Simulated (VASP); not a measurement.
# BaSrHN (R3m) in VASP: further runs

BaSrHN is run at these levels: revPBE; tasks: single point, relaxation of cell and atoms.

All numbers are computed with VASP 6.6.1; they aren't measurements. Logs are shortened: lines on timing, memory, paths and dates and some standing lists are left out, and cuts for length are marked.

## Step 1: The cell of the first run

Symmetry: R3m, No. 160, trigonal system. The conventional cell has a = 3.938 Å, b = 3.938 Å, c = 20.324 Å, α = 90.00°, β = 90.00°, γ = 120.00°. Within 3.7 Å of Ba (site symmetry 3m) lie 3 N at 2.71 Å and 3 H at 3.18 Å and 3 Sr at 3.68 Å. Sr (site symmetry 3m) has 3 N at 2.68 Å and 3 H at 2.81 Å within 3.5 Å. Within 3.5 Å of N (site symmetry 3m) lie 3 Sr at 2.68 Å and 3 Ba at 2.71 Å. Within 4.0 Å of H (site symmetry 3m) lie 3 Sr at 2.81 Å and 3 Ba at 3.18 Å and 3 N at 3.83 Å and 6 H at 3.94 Å.

## Step 2: Single point, revPBE

INCAR

```
PREC = Accurate ; ENCUT = 520
EDIFF = 1E-6 ; ISMEAR = -1
SIGMA = 0.05 ; LREAL = False
LASPH = True ; NELM = 100
ALGO = Normal ; ISIF = 2
LWAVE = False ; LCHARG = False
GGA = RE ; NBANDS = 21
```

KPOINTS

```
regular mesh
0
Gamma
  7 7 7
```

POSCAR

```
BaSrHN
1.0
    1.9689041800      1.1367473601      6.7747900938
   -1.9689041800      1.1367473601      6.7747900938
    0.0000000000     -2.2734947149      6.7747900947
Ba Sr N H
1 1 1 1
Direct
    0.2346510907      0.2346510907      0.2346510907
    0.7589736474      0.7589736474      0.7589736474
    0.4956448952      0.4956448952      0.4956448952
    0.0107303668      0.0107303668      0.0107303668
```

Potentials or basis: VASP PAW PBE potentials, release 64 (Ba_sv, Sr_sv, N, H).

The run is started by

```
$ cat potpaw_PBE.64/Ba_sv/POTCAR potpaw_PBE.64/Sr_sv/POTCAR potpaw_PBE.64/N/POTCAR potpaw_PBE.64/H/POTCAR > POTCAR
$ mpirun -np 1 vasp_std > vasp.out
```

OUTCAR:

```text
PREC = Accurate
   ENCUT = 520
   EDIFF = 1E-6
   ISMEAR = -1
   LREAL = False
   LASPH = True
   NELM = 100
   ISIF = 2
   GGA = RE

 ion  position               nearest neighbor table
   1  0.235  0.235  0.235-   3 2.71   3 2.71   3 2.71   2 3.68   2 3.68   2 3.68   2 4.50   2 4.50
                             2 4.50
   2  0.759  0.759  0.759-   3 2.68   3 2.68   3 2.68   4 2.81   4 2.81   4 2.81   1 3.68   1 3.68
                             1 3.68   1 4.50   1 4.50   1 4.50
   3  0.496  0.496  0.496-   2 2.68   2 2.68   2 2.68   1 2.71   1 2.71   1 2.71
   4  0.011  0.011  0.011-   2 2.81   2 2.81   2 2.81

  LATTYP: Found a trigonal (rhomboedric) cell.
 ALAT       =     7.1460869744
 COS(alpha) =     0.8481752543

  Lattice vectors:

 A1 = (   1.9689041800,   1.1367473601,   6.7747900938)
 A2 = (  -1.9689041800,   1.1367473601,   6.7747900938)
 A3 = (   0.0000000000,  -2.2734947149,   6.7747900947)

Analysis of symmetry for initial positions (statically):
=====================================================================
 Subroutine PRICEL returns:
 Original cell was already a primitive cell.

 Routine SETGRP: Setting up the symmetry group for a
 trigonal (rhombohedral) supercell.

 Subroutine GETGRP returns: Found  6 space group operations
 (whereof  6 operations were pure point group operations)
 out of a pool of 12 trial point group operations.

The static configuration has the point symmetry C_3v.

Analysis of symmetry for dynamics (positions and initial velocities):
=====================================================================
 Subroutine PRICEL returns:
 Original cell was already a primitive cell.

 Routine SETGRP: Setting up the symmetry group for a
 trigonal (rhombohedral) supercell.

 Subroutine GETGRP returns: Found  6 space group operations
 (whereof  6 operations were pure point group operations)
 out of a pool of 12 trial point group operations.

The dynamic configuration has the point symmetry C_3v.

 Subroutine INISYM returns: Found  6 space group operations
 (whereof  6 operations are pure point group operations),
 and found     1 'primitive' translations

----------------------------------------------------------------------------------------

                                     Primitive cell

  volume of cell :      90.9778

  direct lattice vectors                    reciprocal lattice vectors
     1.968904180  1.136747360  6.774790094     0.253948366  0.146617158  0.049202016
    -1.968904180  1.136747360  6.774790094    -0.253948366  0.146617158  0.049202016
     0.000000000 -2.273494715  6.774790095     0.000000000 -0.293234315  0.049202016

  length of vectors
     7.146086974  7.146086974  7.146086974     0.297333486  0.297333486  0.297333486

  position of ions in fractional coordinates (direct lattice)
     0.234651091  0.234651091  0.234651091
     0.758973647  0.758973647  0.758973647
     0.495644895  0.495644895  0.495644895
     0.010730367  0.010730367  0.010730367

  ion indices of the primitive-cell ions
   primitive index   ion index
                 1           1
                 2           2
                 3           3
                 4           4

----------------------------------------------------------------------------------------

 KPOINTS: regular mesh

Automatic generation of k-mesh.
 Grid dimensions read from file:
 generate k-points for:    7    7    7

 Generating k-lattice:

  Cartesian coordinates                     Fractional coordinates (reciprocal lattice)
     0.036278338  0.020945308  0.007028859     0.142857143 -0.000000000 -0.000000000
    -0.036278338  0.020945308  0.007028859    -0.000000000  0.142857143 -0.000000000
     0.000000000 -0.041890616  0.007028859    -0.000000000 -0.000000000  0.142857143

  Length of vectors
     0.042476212  0.042476212  0.042476212

  Shift w.r.t. Gamma in fractional coordinates (k-lattice)
     0.000000000  0.000000000  0.000000000

 Subroutine IBZKPT returns following result:
 ===========================================

 Found     44 irreducible k-points:

 Following reciprocal coordinates:
            Coordinates               Weight
  0.000000  0.000000  0.000000      1.000000
  0.142857  0.000000  0.000000      6.000000
  0.285714  0.000000 -0.000000      6.000000
  0.428571  0.000000  0.000000      6.000000
  0.142857  0.142857  0.000000      6.000000
  0.285714  0.142857  0.000000     12.000000
[... 16 lines left out ...]
  0.285714  0.285714  0.142857      6.000000
  0.428571  0.285714  0.142857     12.000000
 [... further k-points ...]
   k-points           NKPTS =     44   k-points in BZ     NKDIM =     44   number of bands    NBANDS=     21
   number of dos      NEDOS =    301   number of ions     NIONS =      4
   total plane-waves  NPLWV = 157464
   dimension x,y,z NGX =    54 NGY =   54 NGZ =   54
   dimension x,y,z NGXF=   108 NGYF=  108 NGZF=  108
   ions per type =               1   1   1   1
   NGX,Y,Z   is equivalent  to a cutoff of  12.56, 12.56, 12.56 a.u.
   NGXF,Y,Z  is equivalent  to a cutoff of  25.13, 25.13, 25.13 a.u.
 SYSTEM =  unknown system
   PREC   = accura    normal or accurate (medium, high low for compatibility)
   ISTART =      0    job   : 0-new  1-cont  2-samecut
   ICHARG =      2    charge: 1-file 2-atom 10-const
   ISPIN  =      1    spin polarized calculation?
   LNONCOLLINEAR =      F non collinear calculations
   LSORBIT =      F    spin-orbit coupling
   LASPH  =      T    aspherical Exc in radial PAW
   ENCUT  =  520.0 eV  38.22 Ry    6.18 a.u.  13.29 13.29 13.29*2*pi/ulx,y,z
   NELM   =    100;   NELMIN=  2; NELMDL= -5     # of ELM steps
   EDIFF  = 0.1E-05   stopping-criterion for ELM
   LREAL  =      F    real-space projection
   EDIFFG = 0.1E-04   stopping-criterion for IOM
   NSW    =      0    number of steps for IOM
   IBRION =     -1    ionic relax: 0-MD 1-quasi-New 2-CG
   NFREE  =      0    steps in history (QN), initial steepest desc. (CG)
   ISIF   =      2    stress and relaxation
   ISYM   =      2    0-nonsym 1-usesym 2-fastsym
   POTIM  = 0.5000    time-step for ionic-motion
   TEBEG  =    0.0;   TEEND  =   0.0 temperature during run
   PSTRESS=    0.0 pullay stress
   NELECT =      26.0000    total number of electrons
   NUPDOWN=      -1.0000    fix difference up-down
   EMIN   =  10.00;   EMAX   =-10.00  energy-range for DOS
   EFERMI =   0.00;   METHOD = LEGACY
   ISMEAR =    -1;   SIGMA  =   0.05  broadening in eV -4-tet -1-fermi 0-gaus
   EFERMI_NEDOS =   21; number of points for ismear=-14 and -15
   IALGO  =     38    algorithm
   IMIX   =      4    mixing-type and parameters
     AMIX     =   0.40;   BMIX     =  1.00
     AMIX_MAG =   1.60;   BMIX_MAG =  1.00
  volume/ion in A,a.u.               =      22.74       153.49
  Fermi-wavevector in a.u.,A,eV,Ry     =   1.078336  2.037759 15.820968  1.162808
  Thomas-Fermi vector in A             =   2.214272
   LORBIT       =      0    0 simple, 1 ext, 2 COOP (PROOUT), +10 PAW based schemes
   GGA     = RE    functional components
   LHFCALC =     F    Hartree Fock is set to
   AEXX    =    0.0000 exact exchange contribution
   IVDW    =     0    specifies the selected vdW correction
   LEPSILON=     F    determine dielectric tensor
   LRPA    =     F    only Hartree local field effects (RPA)
 non-spin polarized calculation
  energy-cutoff  :      520.00
  volume of cell :       90.98
 maximum number of plane-waves:      2497
 NGX is ok and might be reduce to    54
   NGX = 27   NGY = 27   NGZ = 27

 number of electron      25.9999999 magnetization

 Free energy of the ion-electron system (eV)
  ---------------------------------------------------
  ext. energy  EPLUGINS =         0.00000000
  ---------------------------------------------------
  free energy    TOTEN  =       -16.61961245 eV

  energy without entropy =      -16.61961245  energy(sigma->0) =      -16.61961245

 E-fermi :   2.7081     XC(G=0):  -8.5672

 val. band max:        1.7448197751   @ k =  -0.2857   0.4286   0.1429
 cond. band min:       3.5697230167   @ k =   0.4286   0.4286   0.0000
 fundamental gap:      1.8249032415
 Fermi energy:         2.7080695653

 k-point     1 :       0.0000    0.0000    0.0000
  band No.  band energies     occupation
      1     -32.3559      2.00000
      2     -24.9425      2.00000
      3     -14.6114      2.00000
      4     -14.2209      2.00000
      5     -14.2209      2.00000
      6     -10.8160      2.00000
[... 13 lines left out ...]
     20       7.7487      0.00000
     21       7.9829      0.00000

 k-point     2 :       0.1429    0.0000    0.0000
  band No.  band energies     occupation
      1     -32.3502      2.00000
      2     -24.9166      2.00000
      3     -14.5900      2.00000
      4     -14.3041      2.00000
      5     -14.2374      2.00000
      6     -10.7897      2.00000
[... 13 lines left out ...]
     20       7.6483      0.00000
     21       8.3299      0.00000

 k-point     3 :       0.2857    0.0000   -0.0000
  band No.  band energies     occupation
      1     -32.3373      2.00000
      2     -24.8575      2.00000
      3     -14.5611      2.00000
      4     -14.4633      2.00000
      5     -14.2742      2.00000
      6     -10.9261      2.00000
[... 13 lines left out ...]
     20       8.3725      0.00000
     21       8.4157      0.00000
[... 457 lines left out ...]
 k-point    23 :       0.2857    0.2857    0.1429
  band No.  band energies     occupation
      1     -32.3502      2.00000
      2     -24.9168      2.00000
      3     -14.5834      2.00000
      4     -14.3050      2.00000
      5     -14.2375      2.00000
      6     -10.8133      2.00000
[... 13 lines left out ...]
     20       7.1400      0.00000
     21       8.4685      0.00000

 k-point    24 :       0.4286    0.2857    0.1429
  band No.  band energies     occupation
      1     -32.3409      2.00000
      2     -24.8742      2.00000
      3     -14.5567      2.00000
      4     -14.4187      2.00000
      5     -14.2768      2.00000
      6     -10.8388      2.00000
[... 13 lines left out ...]
     20       7.9782      0.00000
     21       8.6684      0.00000

 [... further k-points ...]

------------------------ aborting loop because EDIFF is reached ----------------------------------------

  FORCE on cell =-STRESS in cart. coord.  units (eV):
  Direction    XX          YY          ZZ          XY          YZ          ZX
  --------------------------------------------------------------------------------------
  -------------------------------------------------------------------------------------
  Total        0.4391194      0.4391194      0.4051507      0.0000000     -0.0000000      0.0000000
  in kB        7.7331704      7.7331704      7.1349606      0.0000000     -0.0000000      0.0000000
  external PRESSURE =       7.5337671 kB  Pullay stress =       0.0000000 kB

 VOLUME and BASIS-vectors are now :
 -----------------------------------------------------------------------------
  energy-cutoff  :      520.00
  volume of cell :       90.98
      direct lattice vectors                 reciprocal lattice vectors
     1.968904180  1.136747360  6.774790094     0.253948366  0.146617158  0.049202016
    -1.968904180  1.136747360  6.774790094    -0.253948366  0.146617158  0.049202016
     0.000000000 -2.273494715  6.774790095     0.000000000 -0.293234315  0.049202016

 POSITION                                       TOTAL-FORCE (eV/Angst)
 -----------------------------------------------------------------------------------
      0.00000      0.00000      4.76914         0.000000      0.000000      0.182558
      0.00000      0.00000     15.42566         0.000000     -0.000000     -0.052469
      0.00000      0.00000     10.07367         0.000000     -0.000000     -0.144398
      0.00000      0.00000      0.21809         0.000000      0.000000      0.014308
 -----------------------------------------------------------------------------------
    total drift:                                0.000000      0.000000     -0.000032

  FREE ENERGIE OF THE ION-ELECTRON SYSTEM (eV)
  ---------------------------------------------------
  free  energy   TOTEN  =       -16.6196124526 eV

  energy  without entropy=      -16.6196124469  energy(sigma->0) =      -16.61961245
```

It took 8 min on 1 thread of Intel Xeon Platinum 8259CL at 2.50GHz (Skylake/Cascade Lake), shared host; peak memory 0.43 GiB.

Results:

```yaml
Free_energy: -16.6196 eV
Pressure: 0.8 GPa
Largest_force: 0.183 eV/Å
Band_gap_on_the_k_mesh: 1.82 eV (least direct gap 1.90 eV)
```

Forces on the atoms (eV/Å):
```
Ba   0.000  0.000  0.183
Sr   0.000  0.000 -0.052
N    0.000  0.000 -0.144
H    0.000  0.000  0.014
```

Caveat: the PAW data sets were made with another functional, which shifts forces and pressure a little; spin-orbit coupling is left out, which moves the levels of the heavy elements; an odd mesh through Γ misses points on the zone boundary, where band edges can lie.

## Step 3: Relaxation of cell and atoms, revPBE

This run uses another cell than the first one, of 22.10 Å³/atom.

INCAR

```
SYSTEM = BaSrHN
PREC     = Accurate       ! precision mode
ENCUT    = 600            ! plane-wave cutoff, eV
EDIFF    = 1E-7           ! SCF threshold, eV
ISMEAR   = -1             ! smearing method
SIGMA    = 0.05           ! smearing width, eV
LREAL    = .False.        ! projectors in reciprocal space
LASPH    = .True.         ! aspherical terms in the spheres
NELM     = 100            ! most SCF steps
ALGO     = Normal         ! electronic algorithm
ISIF     = 3              ! what is computed and relaxed
LWAVE    = .False.        ! write WAVECAR
LCHARG   = .False.        ! write CHGCAR
GGA      = RE             ! functional
IBRION   = 2              ! ionic algorithm
NSW      = 70             ! ionic steps
EDIFFG   = -0.02          ! ionic threshold
```

KPOINTS

```
regular mesh
0
Gamma
  7 7 7
  0 0 0
```

POSCAR

```
BaSrHN
1.0
    1.9765079497      1.1411373985      6.5328315197
   -1.9765079497      1.1411373985      6.5328315197
    0.0000000000     -2.2822747920      6.5328315206
Ba Sr N H
1 1 1 1
Direct
    0.2387441200      0.2387441200      0.2387441200
    0.7612558800      0.7612558800      0.7612558800
    0.5000000000      0.5000000000      0.5000000000
    0.0000000000      0.0000000000      0.0000000000
```

Potentials or basis: VASP PAW PBE potentials, release 64 (Ba_sv, Sr_sv, N, H).

The run is started by

```
$ cat potpaw_PBE.64/Ba_sv/POTCAR potpaw_PBE.64/Sr_sv/POTCAR potpaw_PBE.64/N/POTCAR potpaw_PBE.64/H/POTCAR > POTCAR
$ mpirun -np 1 vasp_std > vasp.out
```

It took 37 min on 1 thread of Intel Xeon Platinum 8259CL at 2.50GHz (Skylake/Cascade Lake), shared host; peak memory 0.56 GiB.

The run converged. Its results:

- Free energy: -16.6249 eV
- Relaxed volume: 23.09 Å³/atom
- Relaxed cell: a = 7.173 Å, b = 7.173 Å, c = 7.173 Å, α = 32.05°, β = 32.05°, γ = 32.05°
- Space group after relaxing (to 0.1 Å): R3m (No. 160)
- Energy gained by relaxing: 25.3 meV/atom
- Ionic steps: 12
- Pressure after relaxing: 0.0 GPa
- Largest force after relaxing: 0.019 eV/Å
- Band gap on the k mesh: 1.81 eV (least direct gap 1.88 eV)

Forces in eV/Å, atoms in the order of the input:
```
Ba   0.000  0.000  0.015
Sr   0.000  0.000 -0.019
N    0.000  0.000  0.005
H    0.000  0.000 -0.001
```

The path:
| step | energy change (eV) | largest force (eV/Å) | pressure (GPa) | volume (Å³) |
| --- | --- | --- | --- | --- |
| 1 | 0.0000 | 0.7323 | 2.21 | 88.41 |
| 2 | -0.0549 | 0.3488 | -0.36 | 92.36 |
| 3 | -0.0552 | 0.3223 | -0.53 | 92.67 |
| 4 | -0.0702 | 0.2513 | -0.30 | 92.33 |
| 5 | -0.0805 | 0.1655 | 0.13 | 91.75 |
| 6 | -0.0856 | 0.1462 | 0.04 | 91.99 |
| 7 | -0.0957 | 0.0937 | -0.18 | 92.69 |
| 8 | -0.0936 | 0.1199 | -0.45 | 94.09 |
| 9 | -0.0983 | 0.0539 | -0.32 | 93.30 |
| 10 | -0.0986 | 0.1770 | 0.48 | 91.81 |
| 11 | -0.0998 | 0.0886 | 0.09 | 92.51 |
| 12 | -0.1014 | 0.0191 | -0.02 | 92.36 |

Final structure:
```cif
data_structure
_symmetry_space_group_name_H-M 'P 1'
_symmetry_Int_Tables_number 1
_cell_length_a 7.1733
_cell_length_b 7.1733
_cell_length_c 7.1733
_cell_angle_alpha 32.051
_cell_angle_beta 32.051
_cell_angle_gamma 32.051
_cell_volume 92.36
loop_
_atom_site_label
_atom_site_type_symbol
_atom_site_fract_x
_atom_site_fract_y
_atom_site_fract_z
_atom_site_occupancy
Ba1 Ba 0.23518 0.23518 0.23518 1
Sr1 Sr 0.75939 0.75939 0.75939 1
N1 N 0.49500 0.49500 0.49500 1
H1 H 0.01043 0.01043 0.01043 1
```

Levels at points of the mesh, in eV from the valence-band top:
| k point | band 10 | band 11 | band 12 | band 13 | band 14 | band 15 | band 16 | band 17 |
| --- | --- | --- | --- | --- | --- | --- | --- | --- |
| (0.00, 0.00, 0.00) | -3.08 | -1.23 | -0.27 | -0.27 | 3.48 | 4.18 | 4.18 | 4.22 |

Caveat: the PAW data sets were made with another functional, which shifts forces and pressure a little; spin-orbit coupling is left out, which moves the levels of the heavy elements; an odd mesh through Γ misses points on the zone boundary, where band edges can lie.
